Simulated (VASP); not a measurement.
# LuBi (Fm-3m) in VASP: notebook, part 2 of 2

VASP 6.6.1. Earlier steps stand in the parts before.

## Step 4: Single point, PBEsol

This run uses another cell than the first one, of 26.23 Å³/atom.

Contents of INCAR:

```
PREC = Accurate
ENCUT = 520
EDIFF = 1E-7
ISMEAR = -1
SIGMA = 0.08
LREAL = F
LASPH = T
NELM = 80
ALGO = Normal
ISIF = 2
LWAVE = F
LCHARG = F
GGA = PS
NBANDS = 27
```

Contents of KPOINTS:

```
regular mesh
0
Gamma
  14 14 14
```

Contents of POSCAR:

```
LuBi
1.0
    0.0000000000      2.9713805772      2.9713805772
    2.9713805772      0.0000000000      2.9713805772
    2.9713805772      2.9713805772      0.0000000000
Lu Bi
1 1
Direct
    0.5000000000      0.5000000000      0.5000000000
    0.0000000000      0.0000000000      0.0000000000
```

Potentials or basis: VASP PAW PBE potentials, release 64 (Lu, Bi_d).

Command:

```
$ cat potpaw_PBE.64/Lu/POTCAR potpaw_PBE.64/Bi_d/POTCAR > POTCAR
$ mpirun -np 1 vasp_std > vasp.out
```

OUTCAR:

```text
PREC = Accurate
   ENCUT = 520
   EDIFF = 1E-7
   ISMEAR = -1
   LREAL = F
   LASPH = T
   NELM = 80
   ISIF = 2
   GGA = PS

 ion  position               nearest neighbor table
   1  0.500  0.500  0.500-   2 2.97   2 2.97   2 2.97   2 2.97   2 2.97   2 2.97
   2  0.000  0.000  0.000-   1 2.97   1 2.97   1 2.97   1 2.97   1 2.97   1 2.97

  LATTYP: Found a face centered cubic cell.
 ALAT       =     5.9427611544

  Lattice vectors:

 A1 = (   0.0000000000,   2.9713805772,   2.9713805772)
 A2 = (   2.9713805772,   0.0000000000,   2.9713805772)
 A3 = (   2.9713805772,   2.9713805772,   0.0000000000)

Analysis of symmetry for initial positions (statically):
=====================================================================
 Subroutine PRICEL returns:
 Original cell was already a primitive cell.

 Routine SETGRP: Setting up the symmetry group for a
 face centered cubic supercell.

 Subroutine GETGRP returns: Found 48 space group operations
 (whereof 48 operations were pure point group operations)
 out of a pool of 48 trial point group operations.

The static configuration has the point symmetry O_h .

Analysis of symmetry for dynamics (positions and initial velocities):
=====================================================================
 Subroutine PRICEL returns:
 Original cell was already a primitive cell.

 Routine SETGRP: Setting up the symmetry group for a
 face centered cubic supercell.

 Subroutine GETGRP returns: Found 48 space group operations
 (whereof 48 operations were pure point group operations)
 out of a pool of 48 trial point group operations.

The dynamic configuration has the point symmetry O_h .

 Subroutine INISYM returns: Found 48 space group operations
 (whereof 48 operations are pure point group operations),
 and found     1 'primitive' translations

----------------------------------------------------------------------------------------
[... 102 lines left out ...]
   TEBEG  =    0.0;   TEEND  =   0.0 temperature during run
   PSTRESS=    0.0 pullay stress
   NELECT =      40.0000    total number of electrons
   NUPDOWN=      -1.0000    fix difference up-down
   EMIN   =  10.00;   EMAX   =-10.00  energy-range for DOS
   EFERMI =   0.00;   METHOD = LEGACY
   ISMEAR =    -1;   SIGMA  =   0.08  broadening in eV -4-tet -1-fermi 0-gaus
   EFERMI_NEDOS =   21; number of points for ismear=-14 and -15
   IALGO  =     38    algorithm
   IMIX   =      4    mixing-type and parameters
     AMIX     =   0.40;   BMIX     =  1.00
     AMIX_MAG =   1.60;   BMIX_MAG =  1.00
  volume/ion in A,a.u.               =      26.23       177.04
  Fermi-wavevector in a.u.,A,eV,Ry     =   1.495523  2.826129 30.430658  2.236590
  Thomas-Fermi vector in A             =   2.607657
   LORBIT       =      0    0 simple, 1 ext, 2 COOP (PROOUT), +10 PAW based schemes
   GGA     = PS    functional components
   LHFCALC =     F    Hartree Fock is set to
   AEXX    =    0.0000 exact exchange contribution
   IVDW    =     0    specifies the selected vdW correction
   LEPSILON=     F    determine dielectric tensor
   LRPA    =     F    only Hartree local field effects (RPA)
 non-spin polarized calculation
  energy-cutoff  :      520.00
  volume of cell :       52.47
 maximum number of plane-waves:      1428
   NGX = 15   NGY = 15   NGZ = 15

 number of electron      40.0000000 magnetization

 Free energy of the ion-electron system (eV)
  ---------------------------------------------------
  ext. energy  EPLUGINS =         0.00000000
  ---------------------------------------------------
  free energy    TOTEN  =       -10.66815452 eV

  energy without entropy =      -10.66067090  energy(sigma->0) =      -10.66441271

 E-fermi :   6.0721     XC(G=0): -11.1706

 val. band max:        5.9911707001   @ k =   0.1429   0.1429   0.0000
 cond. band min:       6.0903889484   @ k =   0.1429   0.0714   0.0000
 fundamental gap:      0.0992182484
 Fermi energy:         6.0721090712

 k-point     1 :       0.0000    0.0000    0.0000
  band No.  band energies     occupation
      1     -50.4484      2.00000
      2     -21.1321      2.00000
      3     -21.1321      2.00000
      4     -21.1321      2.00000
      5     -16.1727      2.00000
      6     -16.1727      2.00000
[... 709 lines left out ...]
     26      12.7556      0.00000
     27      14.3734      0.00000

 [... further k-points ...]
[... 5 lines left out ...]
  --------------------------------------------------------------------------------------
  -------------------------------------------------------------------------------------
  Total        2.3325620      2.3325620      2.3325620     -0.0000000      0.0000000      0.0000000
  in kB       71.2260637     71.2260637     71.2260637     -0.0000000      0.0000000      0.0000000
  external PRESSURE =      71.2260637 kB  Pullay stress =       0.0000000 kB

 VOLUME and BASIS-vectors are now :
 -----------------------------------------------------------------------------
  energy-cutoff  :      520.00
  volume of cell :       52.47
      direct lattice vectors                 reciprocal lattice vectors
     0.000000000  2.971380577  2.971380577    -0.168271949  0.168271949  0.168271949
     2.971380577  0.000000000  2.971380577     0.168271949 -0.168271949  0.168271949
     2.971380577  2.971380577  0.000000000     0.168271949  0.168271949 -0.168271949

 POSITION                                       TOTAL-FORCE (eV/Angst)
 -----------------------------------------------------------------------------------
      2.97138      2.97138      2.97138         0.000000      0.000000     -0.000000
      0.00000      0.00000      0.00000        -0.000000     -0.000000      0.000000
 -----------------------------------------------------------------------------------
    total drift:                                0.000000     -0.000000      0.000000

  FREE ENERGIE OF THE ION-ELECTRON SYSTEM (eV)
  ---------------------------------------------------
  free  energy   TOTEN  =       -10.6681545220 eV

  energy  without entropy=      -10.6606708962  energy(sigma->0) =      -10.66441271
```

OSZICAR:

```text
N       E                     dE             d eps       ncg     rms          rms(c)
DAV:   1     0.282026936516E+03    0.28203E+03   -0.17624E+04  7521   0.447E+03
DAV:   2     0.209073390891E+02   -0.26112E+03   -0.25562E+03  5816   0.576E+02
DAV:   3    -0.833190211433E+01   -0.29239E+02   -0.28967E+02  6853   0.142E+02
DAV:   4    -0.108270453278E+02   -0.24951E+01   -0.24633E+01 10252   0.304E+01
DAV:   5    -0.108917685105E+02   -0.64723E-01   -0.64687E-01  7369   0.406E+00    0.552E+00
DAV:   6    -0.107114588709E+02    0.18031E+00   -0.40192E-01  8889   0.149E+01    0.287E+00
DAV:   7    -0.106690214373E+02    0.42437E-01   -0.18603E-01  8921   0.347E+00    0.492E-01
DAV:   8    -0.106679206024E+02    0.11008E-02   -0.13958E-02  8778   0.165E+00    0.150E-01
DAV:   9    -0.106681267720E+02   -0.20617E-03   -0.10412E-03  8635   0.354E-01    0.557E-02
DAV:  10    -0.106681551291E+02   -0.28357E-04   -0.26897E-04  8025   0.218E-01    0.123E-02
DAV:  11    -0.106681548602E+02    0.26881E-06   -0.27599E-05  8136   0.422E-02    0.487E-03
DAV:  12    -0.106681544309E+02    0.42936E-06   -0.23702E-06  7732   0.236E-02    0.715E-04
DAV:  13    -0.106681545513E+02   -0.12042E-06   -0.63755E-07  6278   0.737E-03    0.824E-04
DAV:  14    -0.106681545220E+02    0.29302E-07   -0.47268E-08  3715   0.316E-03
   1 F= -.10668155E+02 E0= -.10664413E+02  d E =-.748363E-02
```

It took 4.7 min on 1 thread of Intel Xeon 8259CL, shared host; peak memory 0.27 GiB.

What came out:

```yaml
Free_energy: -10.6682 eV
Pressure: 7.1 GPa
Band_gap_on_the_k_mesh: zero (bands 20 and 21 overlap by 1.82 eV)
```

Caveat: the cell stands under pressure; the PAW data sets were made with another functional, which shifts forces and pressure a little; spin-orbit coupling is left out, which moves the levels of the heavy elements.

## Step 5: Summary

| cell | gap on the mesh (eV) | pressure (GPa) |
| --- | --- | --- |
| a = 4.095 Å, angles 60.0°, 2 atoms | none | 15.2 |
| a = 4.158 Å, angles 60.0°, 2 atoms | none | 10.1 |
| a = 4.202 Å, angles 60.0°, 2 atoms | none | 7.1 |

Alike in all rows: task single point; level PBEsol; potentials or basis VASP PAW PBE potentials, release 64 (Lu, Bi_d); no spin polarisation; k mesh 14 × 14 × 14; cutoff (eV) 520; smearing fermi-dirac 0.08 eV.

Caveats: the cell stands under pressure; the PAW data sets were made with another functional, which shifts forces and pressure a little; spin-orbit coupling is left out, which moves the levels of the heavy elements.

Absolute energies hang on the potentials; compare differences alone.

The gap in the log of VASP goes by the Fermi energy; the results here count the filled bands.